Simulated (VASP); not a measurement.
Input of a VASP 6.6.1 run:

Contents of INCAR:

```
  ALGO = Normal
  EDIFF = 1E-6
  ENCUT = 520
  GGA = PS
  ISIF = 2
  ISMEAR = -1
  LASPH = True
  LCHARG = False
  LREAL = False
  LWAVE = False
  NBANDS = 33
  NELM = 80
  PREC = Accurate
  SIGMA = 0.1
```

File KPOINTS:

```
k-points
0
Gamma
  10 10 10
```

POSCAR

```
TaGa3
1.0
   -1.8950000000      1.8950000000      4.4700000000
    1.8950000000     -1.8950000000      4.4700000000
    1.8950000000      1.8950000000     -4.4700000000
Ta Ga
1 3
Direct
    0.0000000000      0.0000000000      0.0000000000
    0.5000000000      0.5000000000      0.0000000000
    0.7500000000      0.2500000000      0.5000000000
    0.2500000000      0.7500000000      0.5000000000
```

Potentials or basis: VASP PAW PBE potentials, release 64 (Ta_pv, Ga_d).

Run with:

```console
$ cat potpaw_PBE.64/Ta_pv/POTCAR potpaw_PBE.64/Ga_d/POTCAR > POTCAR
$ mpirun -np 1 vasp_std > vasp.out
```

(1) Predict the pressure.

(2) What does it give for the band gap on the k mesh?

Answers

(1) -4.7 GPa.

(2) zero (bands 25 and 26 overlap by 0.73 eV).

Caveat: the stress differs along the axes, from -8 to -3 GPa; the PAW data sets were made with another functional, which shifts forces and pressure a little; spin-orbit coupling is left out, which moves the levels of the heavy elements.

Cost: the PBEsol single point behind this (4 atoms in its input) took 9.5 min on one MPI rank of Intel Xeon 8259CL. The host was shared with other jobs.
